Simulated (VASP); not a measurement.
**Y8Rh7 (a cell with a defect): single point with PBEsol**

Y8Rh7 (a cell with a defect):

```
Y Rh
1.0
     6.84169    0.00000    0.00000
     0.00000    6.84169    0.00000
     0.00000    0.00000    6.84169
Y Rh
8 7
Direct
  0.24078 0.25905 0.25981
  0.25223 0.24759 0.75990
  0.24025 0.73965 0.24627
  0.24855 0.74795 0.74501
  0.76017 0.25958 0.24628
  0.75187 0.25128 0.74501
  0.75963 0.74019 0.25985
  0.74819 0.75164 0.75994
  0.00021 0.99962 0.99170
  0.00021 0.99961 0.50733
  0.00022 0.49961 0.97769
  0.00021 0.49962 0.51647
  0.50022 0.99961 0.15329
  0.50021 0.49962 0.99170
  0.50021 0.49961 0.50733
```

```json
{
  "Program": "VASP 6.6.1",
  "Task": "single point",
  "Functional": "PBEsol",
  "Potentials or basis": "VASP PAW PBE potentials, release 64 (Y_sv, Rh_pv)",
  "Cutoff": "520 eV",
  "k mesh": "2 × 2 × 2",
  "Occupations": "fermi-dirac, width 0.05 eV",
  "Spin": "no spin polarisation"
}
```

```yaml
Pressure: -0.7 GPa
Largest_force: 1.599 eV/Å
Band_gap_on_the_k_mesh: none (metal or under the smearing width)
```

Forces in eV/Å, atoms in the order of the input:
```
Y    0.087 -0.088  0.133
Y    0.012 -0.012  0.127
Y    0.047  0.048  0.145
Y   -0.006 -0.006  0.160
Y   -0.047 -0.047  0.145
Y    0.006  0.006  0.160
Y   -0.087  0.087  0.133
Y   -0.012  0.012  0.126
Rh   0.000  0.000  0.109
Rh   0.000  0.000  0.076
Rh   0.000  0.000  0.085
Rh   0.000  0.000  0.014
Rh   0.000  0.000 -1.599
Rh   0.000  0.000  0.109
Rh   0.000  0.000  0.076
```

Stress tensor (GPa, compression positive):
```
 0.47  0.16  0.00
 0.16  0.47  0.00
 0.00  0.00 -3.18
```

Levels at points of the mesh, in eV from the Fermi level:
```
           k point  band 93  band 94  band 95  band 96  band 97  band 98  band 99  band 100
(0.00, 0.00, 0.00)    -0.58    -0.53    -0.50    -0.35     0.01     0.04     0.32      0.38
(0.50, 0.00, 0.00)    -0.36    -0.23    -0.03     0.00     0.05     0.13     0.15      0.19
(0.00, 0.50, 0.00)    -0.36    -0.23    -0.03     0.00     0.05     0.13     0.15      0.19
(0.00, 0.00, 0.50)    -0.27    -0.18    -0.18    -0.18    -0.14    -0.07     0.19      0.41
(0.50, 0.50, 0.00)    -0.43    -0.32    -0.32    -0.19     0.11     0.11     0.14      0.60
(0.00, 0.50, 0.50)    -0.57    -0.39    -0.29    -0.17    -0.01     0.04     0.06      0.55
(0.50, 0.00, 0.50)    -0.57    -0.39    -0.29    -0.17    -0.01     0.04     0.06      0.55
(0.50, 0.50, 0.50)    -1.65    -1.46    -1.45    -1.16     0.91     1.15     1.40      1.76
```

Wall time 11 min on 1 thread of AMD EPYC 7R43 64-Core Processor (Zen 3) (shared host), peak memory 0.46 GiB.

Caveat: the k mesh is coarse (spacing up to 0.46 Å⁻¹), so the values aren't converged; the PAW data sets were made with another functional, which shifts forces and pressure a little.
